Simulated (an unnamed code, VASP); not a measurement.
# NiHO2 (NiHO2 monolayer): VASP beside the unnamed code, part 2 of 2

One calculation is typed for both programs; each brings its own data sets. How far apart do they land? The cell is taken from a series of runs on this material, whose earlier steps may have relaxed, scaled, displaced or heated it; both programs get it as it stands.

VASP 6.6.1 and the unnamed code.

So far: Starting point; the unnamed code: single point, PBEsol, DFT+U.

## 3. VASP: single point, PBEsol, DFT+U

Level of this step: PBEsol, DFT+U (Ni d 1.2 eV), spin-polarised from an antiferromagnetic start; plane waves and PAW (Ni, O, H) (VASP).

The same cell, functional, mesh and smearing now go to VASP, with its own data sets.

Lines of VASP's logs that name or quote its potential files are left out.

INCAR

```
SYSTEM = NiHO2
PREC = Accurate
ENCUT = 520
EDIFF = 1E-06
NELM = 200
ISMEAR = -1
SIGMA = 0.05
LREAL = .FALSE.
ALGO = Normal
GGA = PS
NBANDS = 70
ISPIN = 2
MAGMOM = 0.91 0.82 -0.91 -0.82 0.07 -0.1 -0.07 0.1 0.03 0.01 -0.03 -0.01 0 0 -0 -0
LDAU = .TRUE.
LDAUTYPE = 2
LDAUL = 2 -1 -1
LDAUU = 1.2 0 0
LDAUJ = 0 0 0
LDAUPRINT = 1
LASPH = .TRUE.
LMAXMIX = 4
LORBIT = 11
LWAVE = .FALSE.
LCHARG = .FALSE.
ISIF = 2
GGA_COMPAT = .FALSE.
KPAR = 4
```

POSCAR

```
NiHO2
1.0
    2.9785591380      0.0000002890      0.0000000000
   -5.9571192760     10.3180309440      0.0000000000
    0.0000000000      0.0000000000     17.9903920000
Ni O H
4 8 4
Direct
    0.6666670000      0.0833332500      0.4720140000
    0.6666670000      0.3333332500      0.4720140000
    0.6666670000      0.5833332500      0.4720140000
    0.6666670000      0.8333332500      0.4720140000
    0.0000003340      0.2499999170      0.4168890000
    0.0000003340      0.4999999170      0.4168890000
    0.0000003340      0.7499999170      0.4168890000
    0.0000003340      0.9999999170      0.4168890000
    0.3333336660      0.1666665830      0.5284540000
    0.3333336660      0.4166665830      0.5284540000
    0.3333336660      0.6666665830      0.5284540000
    0.3333336660      0.9166665830      0.5284540000
    0.3333336660      0.1666665830      0.5831110000
    0.3333336660      0.4166665830      0.5831110000
    0.3333336660      0.6666665830      0.5831110000
    0.3333336660      0.9166665830      0.5831110000
```

KPOINTS

```
Automatic mesh
0
Gamma
16 4 1
0 0 0
```

The projector-augmented-wave data sets are Ni, O and H (PBE family, release 64).

Run with:

```bash
mpirun -np 4 vasp_std
```

Numbers of over 12 decimals in the logs are rounded to 6 here.

The log of the run:

```text
[banner, memory and clock lines left out]
running    4 mpi-ranks, on    1 nodes
 distrk:  each k-point on    1 cores,    4 groups
 distr:  one band on    1 cores,    1 groups

 POSCAR found type information on POSCAR NiO H
 POSCAR found :  3 types and      16 ions
|                                                                             |
|               ----> ADVICE to this user running VASP <----                  |
|                                                                             |
|     You enforced a specific xc type in the INCAR file but a different       |
|     [... a line on the potential file left out ...]
|     I HOPE YOU KNOW WHAT YOU ARE DOING!                                     |
|                                                                             |

 LDA part: xc-table for (Slater+PW92), standard interpolation
 POSCAR, INCAR and KPOINTS ok, starting setup
 FFT: planning ... GRIDC
 FFT: planning ... GRID_SOFT
 FFT: planning ... GRID
 WAVECAR not read
 entering main loop
       N       E                     dE             d eps       ncg     rms          rms(c)
DAV:   1     0.852436859071E+03    0.85244E+03   -0.37087E+04  6472   0.111E+03
DAV:   2     0.655244835635E+02   -0.78691E+03   -0.70549E+03  7750   0.288E+02
DAV:   3    -0.102417515593E+03   -0.16794E+03   -0.16366E+03  7602   0.147E+02
DAV:   4    -0.108748612275E+03   -0.63311E+01   -0.62874E+01  7576   0.351E+01
DAV:   5    -0.108915527873E+03   -0.16692E+00   -0.16673E+00  8210   0.582E+00    0.425E+01
DAV:   6    -0.117776375543E+03   -0.88608E+01   -0.18552E+02 10026   0.131E+02    0.709E+01
DAV:   7    -0.886299992750E+02    0.29146E+02   -0.45639E+01  9178   0.913E+01    0.193E+01
DAV:   8    -0.903167798081E+02   -0.16868E+01   -0.25546E+01  9888   0.679E+01    0.308E+01
DAV:   9    -0.881552841387E+02    0.21615E+01   -0.16564E+01  9128   0.535E+01    0.151E+01
DAV:  10    -0.871821539644E+02    0.97313E+00   -0.59440E+00  9798   0.229E+01    0.768E+00
DAV:  11    -0.871116470176E+02    0.70507E-01   -0.13538E+00  8964   0.628E+00    0.634E+00
DAV:  12    -0.870601840310E+02    0.51463E-01   -0.21483E-01  8908   0.435E+00    0.459E+00
DAV:  13    -0.870274802662E+02    0.32704E-01   -0.70589E-02  9168   0.240E+00    0.345E+00
DAV:  14    -0.870130806464E+02    0.14400E-01   -0.46119E-02  8546   0.161E+00    0.291E+00
[...]
DAV:  32    -0.870151274931E+02   -0.36174E-04   -0.12521E-06  5160   0.679E-03    0.238E-03
DAV:  33    -0.870151473868E+02   -0.19894E-04   -0.78532E-07  4994   0.545E-03    0.802E-04
DAV:  34    -0.870151615554E+02   -0.14169E-04   -0.63971E-07  5002   0.302E-03    0.124E-03
DAV:  35    -0.870151644594E+02   -0.29041E-05   -0.10468E-07  5144   0.225E-03    0.106E-03
DAV:  36    -0.870151655064E+02   -0.10470E-05   -0.23802E-08  4892   0.121E-03    0.643E-04
DAV:  37    -0.870151699304E+02   -0.44240E-05   -0.92977E-08  4636   0.167E-03    0.280E-04
DAV:  38    -0.870151718646E+02   -0.19342E-05   -0.67631E-08  4616   0.995E-04    0.284E-04
DAV:  39    -0.870151723120E+02   -0.44740E-06   -0.14939E-08  5028   0.615E-04
   1 F= -.87015172E+02 E0= -.86977872E+02  d E =-.746002E-01  mag=    -0.0000
```

Hardware: 4 MPI ranks of Intel Xeon Platinum 8375C at 2.90GHz (Ice Lake), shared host.

OUTCAR, selected parts (step 3):

```text
ion  position               nearest neighbor table
   1  0.667  0.083  0.472-   8 1.99   8 1.99   5 1.99   9 2.00   9 2.00  12 2.00   4 2.98   2 2.98
                             4 2.98   2 2.98
   2  0.667  0.333  0.472-   5 1.99   5 1.99   6 1.99  10 2.00  10 2.00   9 2.00   3 2.98   1 2.98
                             1 2.98   3 2.98
   3  0.667  0.583  0.472-   6 1.99   6 1.99   7 1.99  11 2.00  11 2.00  10 2.00   4 2.98   2 2.98
                             2 2.98   4 2.98
   4  0.667  0.833  0.472-   7 1.99   7 1.99   8 1.99  12 2.00  12 2.00  11 2.00   3 2.98   1 2.98
                             3 2.98   1 2.98
   5  0.000  0.250  0.417-   2 1.99   2 1.99   1 1.99
   6  0.000  0.500  0.417-   3 1.99   3 1.99   2 1.99
   7  0.000  0.750  0.417-   4 1.99   4 1.99   3 1.99
   8  0.000  1.000  0.417-   1 1.99   1 1.99   4 1.99
   9  0.333  0.167  0.528-  13 0.98   1 2.00   1 2.00   2 2.00
  10  0.333  0.417  0.528-  14 0.98   2 2.00   2 2.00   3 2.00
  11  0.333  0.667  0.528-  15 0.98   3 2.00   3 2.00   4 2.00
  12  0.333  0.917  0.528-  16 0.98   4 2.00   4 2.00   1 2.00
  13  0.333  0.167  0.583-   9 0.98
  14  0.333  0.417  0.583-  10 0.98
  15  0.333  0.667  0.583-  11 0.98
  16  0.333  0.917  0.583-  12 0.98

  LATTYP: Found a simple orthorhombic cell.
 ALAT       =     2.9785591380
 B/A-ratio  =     3.4641016156
 C/A-ratio  =     6.0399646831

 Subroutine GETGRP returns: Found  2 space group operations
 (whereof  2 operations were pure point group operations)

The static configuration has the point symmetry C_1h.

 Found     23 irreducible k-points:

   k-points           NKPTS =     23   k-points in BZ     NKDIM =     23   number of bands    NBANDS=     70

   dimension x,y,z NGX =    24 NGY =   90 NGZ =  140
   dimension x,y,z NGXF=    48 NGYF=  180 NGZF=  280

   ENCUT  =  520.0 eV  38.22 Ry    6.18 a.u.   5.54 22.15 33.45*2*pi/ulx,y,z

   NELECT =      92.0000    total number of electrons

 k-points in reciprocal lattice and weights: Automatic mesh
   0.00000000  0.00000000  0.00000000       0.016
   0.06250000 -0.00000000  0.00000000       0.062
   0.12500000 -0.00000000  0.00000000       0.062
   0.18750000  0.00000000  0.00000000       0.062
   0.25000000 -0.00000000  0.00000000       0.031
   0.31250000  0.00000000  0.00000000       0.062
   0.37500000  0.00000000  0.00000000       0.062
   0.43750000 -0.00000000  0.00000000       0.062
   0.50000000 -0.00000000  0.00000000       0.016
[...]
0.25000000  0.50000000  0.00000000       0.031
   0.50000000  0.50000000  0.00000000       0.016

atom =   1  type =  1  l = 2

 onsite density matrix

spin component  1

  0.9238 -0.0000  0.0000 -0.0438  0.0000
 -0.0000  0.8493  0.0037  0.0000 -0.0595
  0.0000  0.0037  0.9640 -0.0000  0.0051
 -0.0438  0.0000 -0.0000  0.9079  0.0000
  0.0000 -0.0595  0.0051  0.0000  0.9342

spin component  2

  0.7403 -0.0000 -0.0000 -0.2670  0.0000
 -0.0000  0.6324  0.0031 -0.0000 -0.2631
 -0.0000  0.0031  0.9482 -0.0000 -0.0029
 -0.2670 -0.0000 -0.0000  0.5973  0.0000
  0.0000 -0.2631 -0.0029  0.0000  0.7431

 occupancies and eigenvectors

  o =  0.3924  v =  0.0000  0.0000  0.0000  0.0000  0.0000 -0.6089 -0.0000 -0.0000 -0.7933  0.0000      0.0000  0.0000  0.0000  0.0000  0.0000  0.0000  0.0000  0.0000  0.0000  0.0000
  o =  0.4189  v =  0.0000  0.0000  0.0000  0.0000  0.0000  0.0000  0.7765 -0.0011 -0.0000  0.6301      0.0000  0.0000  0.0000  0.0000  0.0000  0.0000  0.0000  0.0000  0.0000  0.0000
  o =  0.8184  v = -0.0000 -0.8880  0.0389  0.0000 -0.4583  0.0000  0.0000  0.0000  0.0000  0.0000      0.0000  0.0000  0.0000  0.0000  0.0000  0.0000  0.0000  0.0000  0.0000  0.0000
  o =  0.8713  v = -0.6409 -0.0000 -0.0000 -0.7676  0.0000  0.0000  0.0000  0.0000  0.0000  0.0000      0.0000  0.0000  0.0000  0.0000  0.0000  0.0000  0.0000  0.0000  0.0000  0.0000
  o =  0.9452  v =  0.0000  0.0000  0.0000  0.0000  0.0000  0.7933 -0.0000  0.0000 -0.6089 -0.0000      0.0000  0.0000  0.0000  0.0000  0.0000  0.0000  0.0000  0.0000  0.0000  0.0000
  o =  0.9464  v =  0.0000  0.0000  0.0000  0.0000  0.0000  0.0000 -0.2407  0.9237  0.0000  0.2982      0.0000  0.0000  0.0000  0.0000  0.0000  0.0000  0.0000  0.0000  0.0000  0.0000
  o =  0.9583  v =  0.0000  0.0000  0.0000  0.0000  0.0000 -0.0000  0.5824  0.3832 -0.0000 -0.7169      0.0000  0.0000  0.0000  0.0000  0.0000  0.0000  0.0000  0.0000  0.0000  0.0000
[...]
6 -77.6379       7 -77.5915       8 -77.6379       9 -79.2922      10 -79.3128
      11 -79.2922      12 -79.3128      13 -42.9910      14 -43.0127      15 -42.9910
      16 -43.0127

 E-fermi :  -2.6485

 spin component 1
 k-point     1 :       0.0000    0.0000    0.0000
  band No.  band energies     occupation
    ...
     41      -4.0223      1.00000
     42      -3.8248      1.00000
     43      -3.6193      1.00000
     44      -3.4573      1.00000
     45      -2.9480      0.99750
     46      -2.6277      0.39738
     47      -2.2377      0.00027
     48      -2.1442      0.00004
     49      -1.7912      0.00000
     50      -1.5188      0.00000
    ...

 k-point     2 :       0.0625   -0.0000    0.0000
  band No.  band energies     occupation
    ...
     41      -3.9928      1.00000
     42      -3.8062      1.00000
     43      -3.6155      1.00000
     44      -3.4124      1.00000
     45      -2.9247      0.99603
     46      -2.6040      0.29100
     47      -2.3011      0.00096
     48      -2.2295      0.00023
     49      -1.7721      0.00000
     50      -1.4578      0.00000
    ...

 k-point     3 :       0.1250   -0.0000    0.0000
  band No.  band energies     occupation
    ...
     41      -3.9577      1.00000
     42      -3.7677      1.00000
     43      -3.5923      1.00000
     44      -3.3657      1.00000
     45      -2.8744      0.98920
     46      -2.5999      0.27424
     47      -2.4472      0.01753
     48      -2.4155      0.00938
     49      -1.7305      0.00000
     50      -1.4459      0.00000
    ...

 k-point     4 :       0.1875    0.0000    0.0000
  band No.  band energies     occupation
    ...
     43      -3.5910      1.00000
     44      -3.3910      1.00000
     45      -2.8437      0.98023
     46      -2.7265      0.82626
     47      -2.6702      0.60660
     48      -2.4432      0.01620
     49      -1.7154      0.00000
     50      -1.5095      0.00000
     51      -1.3201      0.00000
     52      -1.2953      0.00000
    ...

 k-point     5 :       0.2500   -0.0000    0.0000
  band No.  band energies     occupation
    ...
     43      -3.6095      1.00000
     44      -3.4972      1.00000
     45      -2.9056      0.99419
     46      -2.8427      0.97983
     47      -2.7020      0.74447
     48      -2.4452      0.01683
     49      -1.7151      0.00000
     50      -1.5695      0.00000
     51      -1.3510      0.00000
     52      -1.3001      0.00000
    ...

 k-point     6 :       0.3125    0.0000    0.0000
  band No.  band energies     occupation
    ...
     42      -3.9872      1.00000
     43      -3.6593      1.00000
     44      -3.5985      1.00000
     45      -2.9407      0.99711
     46      -2.8865      0.99150
     47      -2.6450      0.48260
     48      -2.4337      0.01344
     49      -1.6965      0.00000
     50      -1.5836      0.00000
     51      -1.3640      0.00000
    ...

  Total       -7.9367863     -9.8263884     -8.7470803      0.0000002      0.7635606     -0.0000001
  in kB      -22.9991385    -28.4748080    -25.3472000      0.0000005      2.2126382     -0.0000002
  external PRESSURE =     -25.6070488 kB  Pullay stress =       0.0000000 kB

  energy-cutoff  :      520.00
  volume of cell :      552.90
      direct lattice vectors                 reciprocal lattice vectors
     2.978559138  0.000000289  0.000000000     0.335732781  0.193835455  0.000000000
    -5.957119276 10.318030944  0.000000000    -0.000000009  0.096917711  0.000000000
     0.000000000  0.000000000 17.990392000     0.000000000  0.000000000  0.055585226

 POSITION                                       TOTAL-FORCE (eV/Angst)
 -----------------------------------------------------------------------------------
      1.48928      0.85984      8.49172         0.000000     -0.195558     -1.759595
      0.00000      3.43934      8.49172        -0.000000      0.178575     -1.746175
     -1.48928      6.01885      8.49172         0.000000     -0.195558     -1.759595
     -2.97856      8.59836      8.49172        -0.000000      0.178575     -1.746175
     -1.48928      2.57951      7.50000         0.000000     -0.003906      1.858357
     -2.97856      5.15901      7.50000         0.000000     -0.141416      1.688069
     -4.46784      7.73852      7.50000         0.000000     -0.003906      1.858357
     -5.95712     10.31803      7.50000         0.000000     -0.141416      1.688069
      0.00000      1.71967      9.50709        -0.000000      0.143087      0.202976
     -1.48928      4.29918      9.50709         0.000000     -0.055436      0.291440
     -2.97856      6.87869      9.50709        -0.000000      0.143087      0.202976
     -4.46784      9.45819      9.50709         0.000000     -0.055436      0.291440
      0.00000      1.71967     10.49040        -0.000000      0.044083     -0.244795
     -1.48928      4.29918     10.49040        -0.000000      0.030572     -0.290277
     -2.97856      6.87869     10.49040        -0.000000      0.044083     -0.244795
     -4.46784      9.45819     10.49040        -0.000000      0.030572     -0.290277
 -----------------------------------------------------------------------------------
    total drift:                               -0.014077      0.000218     -0.002312

  FREE ENERGIE OF THE ION-ELECTRON SYSTEM (eV)
  ---------------------------------------------------
  free  energy   TOTEN  =       -87.0151723120 eV

  energy  without entropy=      -86.9405720912  energy(sigma->0) =      -86.97787220

 total charge
# of ion       s       p       d       tot
------------------------------------------
    1        0.401   0.535   8.213   9.149
    2        0.401   0.535   8.207   9.143
    3        0.401   0.535   8.213   9.149
    4        0.401   0.535   8.207   9.143
    5        1.587   3.233   0.000   4.820
    6        1.586   3.233   0.000   4.819
    7        1.587   3.233   0.000   4.820
    8        1.586   3.233   0.000   4.819
    9        1.561   3.518   0.000   5.080
   10        1.559   3.521   0.000   5.079
   11        1.561   3.518   0.000   5.080
   12        1.559   3.521   0.000   5.079
   13        0.612   0.112   0.000   0.725
   14        0.612   0.112   0.000   0.724
   15        0.612   0.112   0.000   0.725
   16        0.612   0.112   0.000   0.724
--------------------------------------------------
tot         16.638  29.600  32.839  79.077

 magnetization (x)
# of ion       s       p       d       tot
------------------------------------------
    1       -0.000   0.001   0.919   0.919
    2        0.001   0.002   0.810   0.813
    3        0.000  -0.001  -0.919  -0.919
    4       -0.001  -0.002  -0.810  -0.813
    5        0.006   0.072   0.000   0.078
    6       -0.003  -0.106   0.000  -0.109
    7       -0.006  -0.072   0.000  -0.078
    8        0.003   0.106   0.000   0.109
    9        0.021   0.041   0.000   0.062
   10        0.007   0.006   0.000   0.014
   11       -0.021  -0.041   0.000  -0.062
   12       -0.007  -0.006   0.000  -0.014
   13        0.005   0.001   0.000   0.006
   14        0.002   0.000   0.000   0.003
   15       -0.005  -0.001   0.000  -0.006
   16       -0.002  -0.000   0.000  -0.003
--------------------------------------------------
tot          0.000   0.000   0.000   0.000

[... 1 further part left out ...]
```

The magnetic state follows from one typed start and may not be the lowest.

## 4. Comparison

Known differences besides the potentials themselves: VASP starts from the moments at which the unnamed code ended; U acts on the PAW sphere in VASP and on atomic orbitals in the unnamed code, so only states and trends compare; the data sets hold 124 valence electrons in the unnamed code (on its default PAW (the set named soft_2) files) and 92 in VASP; the cutoff is 420 eV in the unnamed code and 520 eV in VASP; the unnamed code makes its cores anew for this functional, VASP keeps those of its PBE data sets; site moments are counted in spheres of each program's own size. Total energies have different zeros and are not compared.

Compared:

```
          quantity  unnamed  VASP  difference
moment on Ni1 (μB)    0.91   0.92       -0.01
moment on Ni3 (μB)   -0.91  -0.92       +0.01
moment on Ni2 (μB)    0.82   0.81       +0.01
moment on Ni4 (μB)   -0.82  -0.81       -0.01
 moment on O6 (μB)   -0.10  -0.11       +0.01
 moment on O8 (μB)    0.10   0.11       -0.01
 moment on O5 (μB)    0.07   0.08       -0.01
 moment on O7 (μB)   -0.07  -0.08       +0.01
```

Where the cell holds vacuum, a pressure given here is an average over it and none of the material.

## 5. What came out

* difference in moment on Ni1 (single point, PBEsol, DFT+U): -0.013 μB

The difference in moment on Ni1 is -0.013 μB (single point, PBEsol, DFT+U). The data sets hold unlike numbers of valence electrons (124 in the unnamed code and 92 in VASP), so part of the differences may come from the potentials. How closely two codes agree says nothing of how well the functional describes the real material.

[Lines on the potential files, build, host, timing and source positions are cut from VASP's logs without a mark.]

[Logs are printed without paths, hosts, clocks, repeated set-up lines and the standing remarks that a program may print on its own settings, such as how far it seeks lower states.]

[Hosts, paths, dates, database ids (printed as entryN), source tags and the programs' standing remarks are cut or masked in the printed files.]

[VASP runs that did not converge can be left out without a line of their own.]
